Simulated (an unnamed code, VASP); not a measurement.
# SiC (Moissanite) in two plane-wave programs, part 2 of 2

Aim: how closely do two programs agree when they are given the same cell, functional and k mesh? The cell is taken from a series of VASP runs on this material, whose earlier steps may have relaxed, scaled or displaced it; both programs get it as it stands.

VASP 6.6.1 and the unnamed code.

So far: The structure; the unnamed code: zone-centre phonons, PBEsol with D3(BJ).

**3. VASP: zone-centre phonons, PBEsol with D3(BJ)**

Level of this step: PBEsol with D3(BJ); plane waves and PAW (Si, C) (VASP).

The same cell, functional, mesh and smearing now go to VASP, with its own data sets and cutoff.

Lines of VASP's logs that name or quote its potential files are left out.

INCAR reads:

```
SYSTEM = SiC
PREC = Accurate
ENCUT = 520
EDIFF = 1E-08
NELM = 100
ISMEAR = 0
SIGMA = 0.03
LREAL = .FALSE.
ALGO = Normal
GGA = PS
IVDW = 12
NBANDS = 14
LORBIT = 11
LWAVE = .FALSE.
LCHARG = .FALSE.
KPAR = 8
IBRION = 6
NFREE = 2
POTIM = 0.015
NSW = 1
ISIF = 2
```

POSCAR reads:

```
SiC
1.0
    3.0601711956      0.0000000000      0.0000000000
   -1.5300855978      2.6501859953      0.0000000000
    0.0000000000      0.0000000000      5.0210700615
Si C
2 2
Direct
    0.6666666667      0.3333333333      0.5046006643
    0.3333333333      0.6666666667      0.0046006643
    0.6666666667      0.3333333333      0.8803993357
    0.3333333333      0.6666666667      0.3803993357
```

KPOINTS reads:

```
Automatic mesh
0
Gamma
12 12 6
0 0 0
```

Potentials, in the order of the species: Si and C (PBE family, release 64).

The run is started by

```console
> mpirun -np 8 vasp_std
```

Numbers of over 12 decimals in the logs are rounded to 6 here.

The program printed:

```text
[banner, memory and clock lines left out]
running    8 mpi-ranks, on    1 nodes
 distrk:  each k-point on    1 cores,    8 groups
 distr:  one band on    1 cores,    1 groups

 POSCAR found type information on POSCAR SiC
 POSCAR found :  2 types and       4 ions
|                                                                             |
|           W    W    AA    RRRRR   N    N  II  N    N   GGGG   !!!           |
|           W    W   A  A   R    R  NN   N  II  NN   N  G    G  !!!           |
|           W    W  A    A  R    R  N N  N  II  N N  N  G       !!!           |
|           W WW W  AAAAAA  RRRRR   N  N N  II  N  N N  G  GGG   !            |
|           WW  WW  A    A  R   R   N   NN  II  N   NN  G    G                |
|           W    W  A    A  R    R  N    N  II  N    N   GGGG   !!!           |
|                                                                             |
|     For optimal performance we recommend to set                             |
|       NCORE = 2 up to number-of-cores-per-socket                            |
|     NCORE specifies how many cores store one orbital (NPAR=cpu/NCORE).      |
|     This setting can greatly improve the performance of VASP for DFT.       |
|     The default, NCORE=1 might be grossly inefficient on modern             |
|     multi-core architectures or massively parallel machines. Do your        |
|     Unfortunately you need to use the default for GW and RPA                |
|     calculations (for HF NCORE is supported but not extensively tested      |
|     yet).                                                                   |
|                                                                             |

|                                                                             |
|               ----> ADVICE to this user running VASP <----                  |
|                                                                             |
|     You enforced a specific xc type in the INCAR file but a different       |
|     [... a line on the potential file left out ...]
|     I HOPE YOU KNOW WHAT YOU ARE DOING!                                     |
|                                                                             |

 LDA part: xc-table for (Slater+PW92), standard interpolation
 POSCAR, INCAR and KPOINTS ok, starting setup
 FFT: planning ... GRIDC
 FFT: planning ... GRID_SOFT
 FFT: planning ... GRID
 WAVECAR not read
 entering main loop
       N       E                     dE             d eps       ncg     rms          rms(c)
DAV:   1     0.284265628586E+02    0.28427E+02   -0.73446E+03  2128   0.103E+03
DAV:   2    -0.326729059878E+02   -0.61099E+02   -0.55580E+02  2896   0.172E+02
DAV:   3    -0.354874669096E+02   -0.28146E+01   -0.28003E+01  2962   0.353E+01
DAV:   4    -0.355132551613E+02   -0.25788E-01   -0.25784E-01  2338   0.404E+00
DAV:   5    -0.355135758229E+02   -0.32066E-03   -0.32064E-03  2974   0.421E-01    0.126E+01
DAV:   6    -0.319685469434E+02    0.35450E+01   -0.79845E+00  2728   0.173E+01    0.582E+00
DAV:   7    -0.318445480588E+02    0.12400E+00   -0.10292E+00  2958   0.628E+00    0.243E+00
DAV:   8    -0.318164736953E+02    0.28074E-01   -0.57028E-02  2506   0.155E+00    0.580E-01
DAV:   9    -0.318134071453E+02    0.30665E-02   -0.73226E-03  2728   0.586E-01    0.119E-01
DAV:  10    -0.318135273562E+02   -0.12021E-03   -0.53549E-04  2632   0.156E-01    0.529E-02
DAV:  11    -0.318135311025E+02   -0.37463E-05   -0.34667E-05  2662   0.473E-02    0.114E-02
DAV:  12    -0.318135313196E+02   -0.21703E-06   -0.23241E-06  2650   0.105E-02    0.289E-03
DAV:  13    -0.318135314567E+02   -0.13711E-06   -0.31977E-07  2860   0.342E-03    0.180E-03
DAV:  14    -0.318135314480E+02    0.86964E-08   -0.12084E-08  1886   0.853E-04
   1 F= -.32797417E+02 E0= -.32797417E+02  d E =-.342802E-20
[... from here on, the cycles between the ionic steps are left out ...]
   2 F= -.32795084E+02 E0= -.32795084E+02  d E =-.131082E-16
   3 F= -.32795084E+02 E0= -.32795084E+02  d E =-.131089E-16
   4 F= -.32794237E+02 E0= -.32794237E+02  d E =-.154487E-15
   5 F= -.32794331E+02 E0= -.32794331E+02  d E =-.284644E-24
   6 F= -.32795153E+02 E0= -.32795153E+02  d E =-.286010E-18
   7 F= -.32795153E+02 E0= -.32795153E+02  d E =-.283932E-18
   8 F= -.32794644E+02 E0= -.32794644E+02  d E =-.503188E-25
 Finite differences progress:
  Degree of freedom:   4/  4
  Displacement:        1/  2
  Total:               7/  8
 bond charge predicted
       N       E                     dE             d eps       ncg     rms          rms(c)
DAV:   1    -0.318138288606E+02   -0.30741E-02   -0.17993E+00  2818   0.103E+01    0.386E-01
DAV:   2    -0.318113238332E+02    0.25050E-02   -0.17316E-02  3826   0.108E+00    0.148E-01
DAV:   3    -0.318106965546E+02    0.62728E-03   -0.16511E-03  3566   0.357E-01    0.505E-02
DAV:   4    -0.318106804453E+02    0.16109E-04   -0.43694E-04  3610   0.142E-01    0.316E-02
DAV:   5    -0.318106795926E+02    0.85265E-06   -0.13148E-05  3738   0.308E-02    0.726E-03
DAV:   6    -0.318106791154E+02    0.47728E-06   -0.33100E-06  3580   0.148E-02    0.205E-03
DAV:   7    -0.318106790943E+02    0.21060E-07   -0.23911E-07  3466   0.401E-03    0.117E-03
DAV:   8    -0.318106790901E+02    0.41866E-08   -0.56071E-08  3724   0.185E-03
   9 F= -.32794562E+02 E0= -.32794562E+02  d E =-.509246E-16
 Finite differences progress:
  Degree of freedom:   4/  4
  Displacement:        2/  2
  Total:               8/  8
```

OUTCAR, selected parts (step 3):

```text
ion  position               nearest neighbor table
   1  0.667  0.333  0.505-   4 1.87   4 1.87   4 1.87   3 1.89   2 3.07   2 3.07   2 3.07   2 3.07
                             2 3.07   2 3.07
   2  0.333  0.667  0.005-   3 1.87   3 1.87   3 1.87   4 1.89   1 3.07   1 3.07   1 3.07   1 3.07
                             1 3.07   1 3.07
   3  0.667  0.333  0.880-   2 1.87   2 1.87   2 1.87   1 1.89
   4  0.333  0.667  0.380-   1 1.87   1 1.87   1 1.87   2 1.89

  LATTYP: Found a hexagonal cell.
 ALAT       =     3.0601711956
 C/A-ratio  =     1.6407807735

 Subroutine GETGRP returns: Found 12 space group operations
 (whereof  6 operations were pure point group operations)

The static configuration has the point symmetry C_3v.
 The point group associated with its full space group is C_6v.

 Found     76 irreducible k-points:

   k-points           NKPTS =     76   k-points in BZ     NKDIM =     76   number of bands    NBANDS=     14

   dimension x,y,z NGX =    24 NGY =   24 NGZ =   40
   dimension x,y,z NGXF=    48 NGYF=   48 NGZF=   80

   ENCUT  =  520.0 eV  38.22 Ry    6.18 a.u.   5.69  5.69  9.34*2*pi/ulx,y,z

   NELECT =      16.0000    total number of electrons

 k-points in reciprocal lattice and weights: Automatic mesh
   0.00000000  0.00000000  0.00000000       0.001
   0.08333333  0.00000000  0.00000000       0.007
   0.16666667  0.00000000  0.00000000       0.007
   0.25000000  0.00000000  0.00000000       0.007
   0.33333333  0.00000000  0.00000000       0.007
   0.41666667  0.00000000  0.00000000       0.007
   0.50000000  0.00000000  0.00000000       0.003
   0.08333333  0.08333333  0.00000000       0.007
   0.16666667  0.08333333  0.00000000       0.014
[...]
13      16.3898      0.00000
    ...

 k-point     3 :       0.1667    0.0000    0.0000
  band No.  band energies     occupation
    ...
      4       4.8580      2.00000
      5       6.3632      2.00000
      6       6.8268      2.00000
      7       7.8690      2.00000
      8       8.1249      2.00000
      9      13.2427      0.00000
     10      15.2149      0.00000
     11      15.5056      0.00000
     12      15.7868      0.00000
     13      15.8588      0.00000
    ...

 k-point     4 :       0.2500    0.0000    0.0000
  band No.  band energies     occupation
    ...
      4       3.1961      2.00000
      5       5.4337      2.00000
      6       5.8343      2.00000
      7       7.3142      2.00000
      8       7.8045      2.00000
      9      12.3828      0.00000
     10      14.1472      0.00000
     11      15.7734      0.00000
     12      16.0241      0.00000
     13      16.4896      0.00000
    ...

 k-point     5 :       0.3333    0.0000    0.0000
  band No.  band energies     occupation
    ...
      4       2.0193      2.00000
      5       4.0111      2.00000
      6       5.3981      2.00000
      7       6.4743      2.00000
      8       7.4961      2.00000
      9      11.6792      0.00000
     10      13.1856      0.00000
     11      15.6587      0.00000
     12      15.7865      0.00000
     13      16.9651      0.00000
    ...

 Edisp (eV)   -0.98388

  Total      -0.08068    -0.08068     0.17903    -0.00000     0.00000     0.00000
  in kB      -3.17421    -3.17421     7.04409    -0.00000     0.00000     0.00000
  external pressure =        0.23 kB  Pullay stress =        0.00 kB

  energy-cutoff  :      520.00
  volume of cell :       40.72
      direct lattice vectors                 reciprocal lattice vectors
     3.060171196  0.000000000  0.000000000     0.326779104  0.188666003  0.000000000
    -1.530085598  2.650185995  0.000000000     0.000000000  0.377332007  0.000000000
     0.000000000  0.000000000  5.021070061     0.000000000  0.000000000  0.199160734

 POSITION                                       TOTAL-FORCE (eV/Angst)
 -----------------------------------------------------------------------------------
      1.53009      0.88340      2.53364         0.000000      0.000000     -0.150241
     -0.00000      1.76679      0.02310         0.000000     -0.000000     -0.137880
      1.53009      0.88340      4.40555        -0.000000      0.000000      0.383944
     -0.00000      1.76679      1.91001        -0.000000     -0.000000     -0.095823
 -----------------------------------------------------------------------------------
    total drift:                               -0.000000     -0.000000     -0.000265

  FREE ENERGIE OF THE ION-ELECTRON SYSTEM (eV)
  ---------------------------------------------------
  free  energy   TOTEN  =       -32.7945620301 eV

  energy  without entropy=      -32.7945620301  energy(sigma->0) =      -32.79456203

 Eigenvectors and eigenvalues of the dynamical matrix
 ----------------------------------------------------

   1 f  =   25.278224 THz   158.827763 2PiTHz  843.190779 cm-1   104.542286 meV
             X         Y         Z           dx          dy          dz
      1.530086  0.883395  2.533635     0.000000    0.000000   -0.012042
     -0.000000  1.766791  0.023100     0.000000    0.000000    0.012042
      1.530086  0.883395  4.420547    -0.000000   -0.000000    0.707004
     -0.000000  1.766791  1.910012    -0.000000   -0.000000   -0.707004

   2 f  =   24.155450 THz   151.773166 2PiTHz  805.739071 cm-1    99.898868 meV
             X         Y         Z           dx          dy          dz
      1.530086  0.883395  2.533635    -0.387020   -0.000002    0.000000
     -0.000000  1.766791  0.023100    -0.387020   -0.000002    0.000000
      1.530086  0.883395  4.420547     0.591790    0.000003   -0.000000
     -0.000000  1.766791  1.910012     0.591790    0.000003   -0.000000

   3 f  =   24.155450 THz   151.773166 2PiTHz  805.739071 cm-1    99.898868 meV
             X         Y         Z           dx          dy          dz
      1.530086  0.883395  2.533635    -0.000002    0.387020   -0.000000
     -0.000000  1.766791  0.023100    -0.000002    0.387020   -0.000000
      1.530086  0.883395  4.420547     0.000003   -0.591790    0.000000
     -0.000000  1.766791  1.910012     0.000003   -0.591790    0.000000

   4 f  =   23.269260 THz   146.205074 2PiTHz  776.178975 cm-1    96.233885 meV
             X         Y         Z           dx          dy          dz
      1.530086  0.883395  2.533635    -0.000000   -0.000000    0.387030
     -0.000000  1.766791  0.023100     0.000000    0.000000    0.387030
      1.530086  0.883395  4.420547    -0.000000   -0.000000   -0.591784
     -0.000000  1.766791  1.910012     0.000000    0.000000   -0.591784

   5 f  =   23.229145 THz   145.953022 2PiTHz  774.840868 cm-1    96.067981 meV
             X         Y         Z           dx          dy          dz
      1.530086  0.883395  2.533635     0.365548    0.000003    0.000000
     -0.000000  1.766791  0.023100    -0.365548   -0.000003    0.000000
      1.530086  0.883395  4.420547     0.605289    0.000004   -0.000000
     -0.000000  1.766791  1.910012    -0.605289   -0.000004   -0.000000

   6 f  =   23.229145 THz   145.953022 2PiTHz  774.840868 cm-1    96.067981 meV
             X         Y         Z           dx          dy          dz
      1.530086  0.883395  2.533635    -0.000003    0.365548    0.000000
     -0.000000  1.766791  0.023100     0.000003   -0.365548    0.000000
      1.530086  0.883395  4.420547    -0.000004    0.605289   -0.000000
     -0.000000  1.766791  1.910012     0.000004   -0.605289   -0.000000

   7 f  =   17.957414 THz   112.829760 2PiTHz  598.994854 cm-1    74.265863 meV
             X         Y         Z           dx          dy          dz
      1.530086  0.883395  2.533635    -0.000000   -0.000000   -0.707004
     -0.000000  1.766791  0.023100     0.000000    0.000000    0.707004
      1.530086  0.883395  4.420547     0.000000    0.000000   -0.012042
     -0.000000  1.766791  1.910012    -0.000000   -0.000000    0.012042

   8 f  =    7.574387 THz    47.591276 2PiTHz  252.654348 cm-1    31.325133 meV
             X         Y         Z           dx          dy          dz
      1.530086  0.883395  2.533635    -0.605289   -0.000022    0.000000
     -0.000000  1.766791  0.023100     0.605289    0.000022    0.000000
      1.530086  0.883395  4.420547     0.365548    0.000014    0.000000
     -0.000000  1.766791  1.910012    -0.365548   -0.000014    0.000000

   9 f  =    7.574387 THz    47.591276 2PiTHz  252.654348 cm-1    31.325133 meV
             X         Y         Z           dx          dy          dz
      1.530086  0.883395  2.533635    -0.000022    0.605289   -0.000000
     -0.000000  1.766791  0.023100     0.000022   -0.605289    0.000000
      1.530086  0.883395  4.420547     0.000014   -0.365548   -0.000000
     -0.000000  1.766791  1.910012    -0.000014    0.365548    0.000000

  10 f/i=    0.000355 THz     0.002230 2PiTHz    0.011836 cm-1     0.001467 meV
             X         Y         Z           dx          dy          dz
      1.530086  0.883395  2.533635    -0.066627   -0.588027    0.000000
     -0.000000  1.766791  0.023100    -0.066627   -0.588027    0.000000
      1.530086  0.883395  4.420547    -0.043573   -0.384560    0.000000
     -0.000000  1.766791  1.910012    -0.043573   -0.384560    0.000000

  11 f/i=    0.000355 THz     0.002230 2PiTHz    0.011836 cm-1     0.001467 meV
             X         Y         Z           dx          dy          dz
      1.530086  0.883395  2.533635    -0.588027    0.066627   -0.000000
     -0.000000  1.766791  0.023100    -0.588027    0.066627   -0.000000
      1.530086  0.883395  4.420547    -0.384560    0.043573   -0.000000
     -0.000000  1.766791  1.910012    -0.384560    0.043573   -0.000000

  12 f/i=    0.000711 THz     0.004470 2PiTHz    0.023729 cm-1     0.002942 meV
             X         Y         Z           dx          dy          dz
      1.530086  0.883395  2.533635    -0.000000    0.000000    0.591784
     -0.000000  1.766791  0.023100    -0.000000    0.000000    0.591784
      1.530086  0.883395  4.420547    -0.000000    0.000000    0.387030
     -0.000000  1.766791  1.910012    -0.000000    0.000000    0.387030

 ELASTIC MODULI CONTR FROM IONIC RELAXATION (kBar)
 Direction    XX          YY          ZZ          XY          YZ          ZX
 --------------------------------------------------------------------------------
 XX        -576.0457    295.3270    268.5687     -0.0000     -0.0000     -0.0000
 YY         295.3270   -576.0457    268.5687      0.0000      0.0000      0.0000
 ZZ         268.5687    268.5687   -513.8891     -0.0000     -0.0000      0.0000
 XY          -0.0000      0.0000     -0.0000   -435.6863     -0.0000      0.0000
 YZ          -0.0000      0.0000     -0.0000     -0.0000   -167.9387      0.0000
 ZX          -0.0000      0.0000      0.0000      0.0000      0.0000   -167.9387
 --------------------------------------------------------------------------------

 total charge
# of ion       s       p       d       tot
------------------------------------------
    1        0.711   0.981   0.000   1.692
    2        0.711   0.981   0.000   1.692
    3        0.835   1.716   0.000   2.551
    4        0.835   1.716   0.000   2.551
--------------------------------------------------
tot          3.092   5.394   0.000   8.487

[... 1 further part left out ...]
```

CONTCAR:

```
SiC
   1.00000000000000
     3.0601711956000002    0.0000000000000000    0.0000000000000000
    -1.5300855978000001    2.6501859953000002    0.0000000000000000
     0.0000000000000000    0.0000000000000000    5.0210700614999997
  Si              C
     2     2
Direct
     0.6666666667000030    0.3333333332999970    0.5046006642999998
     0.3333333332999970    0.6666666667000030    0.0046006642999998
     0.6666666667000030    0.3333333332999970    0.8774119246867532
     0.3333333332999970    0.6666666667000030    0.3803993356999982
```

The last energy, forces, stress and levels in OUTCAR belong to the last displaced cell, not to the cell of POSCAR.

**4. Side by side**

Known differences besides the potentials themselves: the cutoff is 420 eV in the unnamed code and 520 eV in VASP; the unnamed code makes its cores anew for this functional, VASP keeps those of its PBE data sets; VASP leaves aspherical gradient terms in its spheres out (LASPH is not set), the unnamed code keeps them; the unnamed code takes the dispersion share of the force constants at frozen C6 weights, VASP differentiates the full forces; VASP uses finite displacements, the unnamed code perturbation theory. Total energies have different zeros and are not compared.

The two programs side by side:

| quantity | unnamed code | VASP | difference |
| --- | --- | --- | --- |
| optical mode 1 to 2 (cm⁻¹) | 252.6 | 252.7 | -0.01 % |
| optical mode 3 (cm⁻¹) | 599.2 | 599.0 | +0.04 % |
| optical mode 4 to 5 (cm⁻¹) | 772.4 | 774.8 | -0.32 % |
| optical mode 6 (cm⁻¹) | 774.5 | 776.2 | -0.22 % |
| optical mode 7 to 8 (cm⁻¹) | 804.0 | 805.7 | -0.22 % |
| optical mode 9 (cm⁻¹) | 840.9 | 843.2 | -0.28 % |

Modes are paired by rising frequency and degeneracy, not by their patterns, so a pair may still set unlike modes beside each other.

**5. Outcome**

| Item | Value |
| --- | --- |
| r.m.s. difference of the optical zone-centre modes, each program's sorted by frequency (zone-centre phonons, PBEsol with D3(BJ)) | 1.7 cm⁻¹ |

The r.m.s. difference of the optical zone-centre modes, each program's sorted by frequency is 1.7 cm⁻¹ (zone-centre phonons, PBEsol with D3(BJ)). 1 further run of this series is not shown here. Such differences can come from data sets, numerical settings and the points named under the comparisons, not from the functional's error against experiment.

[Lines on the potential files, build, host, timing and source positions are cut from VASP's logs without a mark.]

[Logs are printed without paths, hosts, clocks, repeated set-up lines and the standing remarks that a program may print on its own settings, such as how far it seeks lower states.]

[Hosts, paths, dates, database ids (printed as entryN), source tags and the programs' standing remarks are cut or masked in the printed files.]
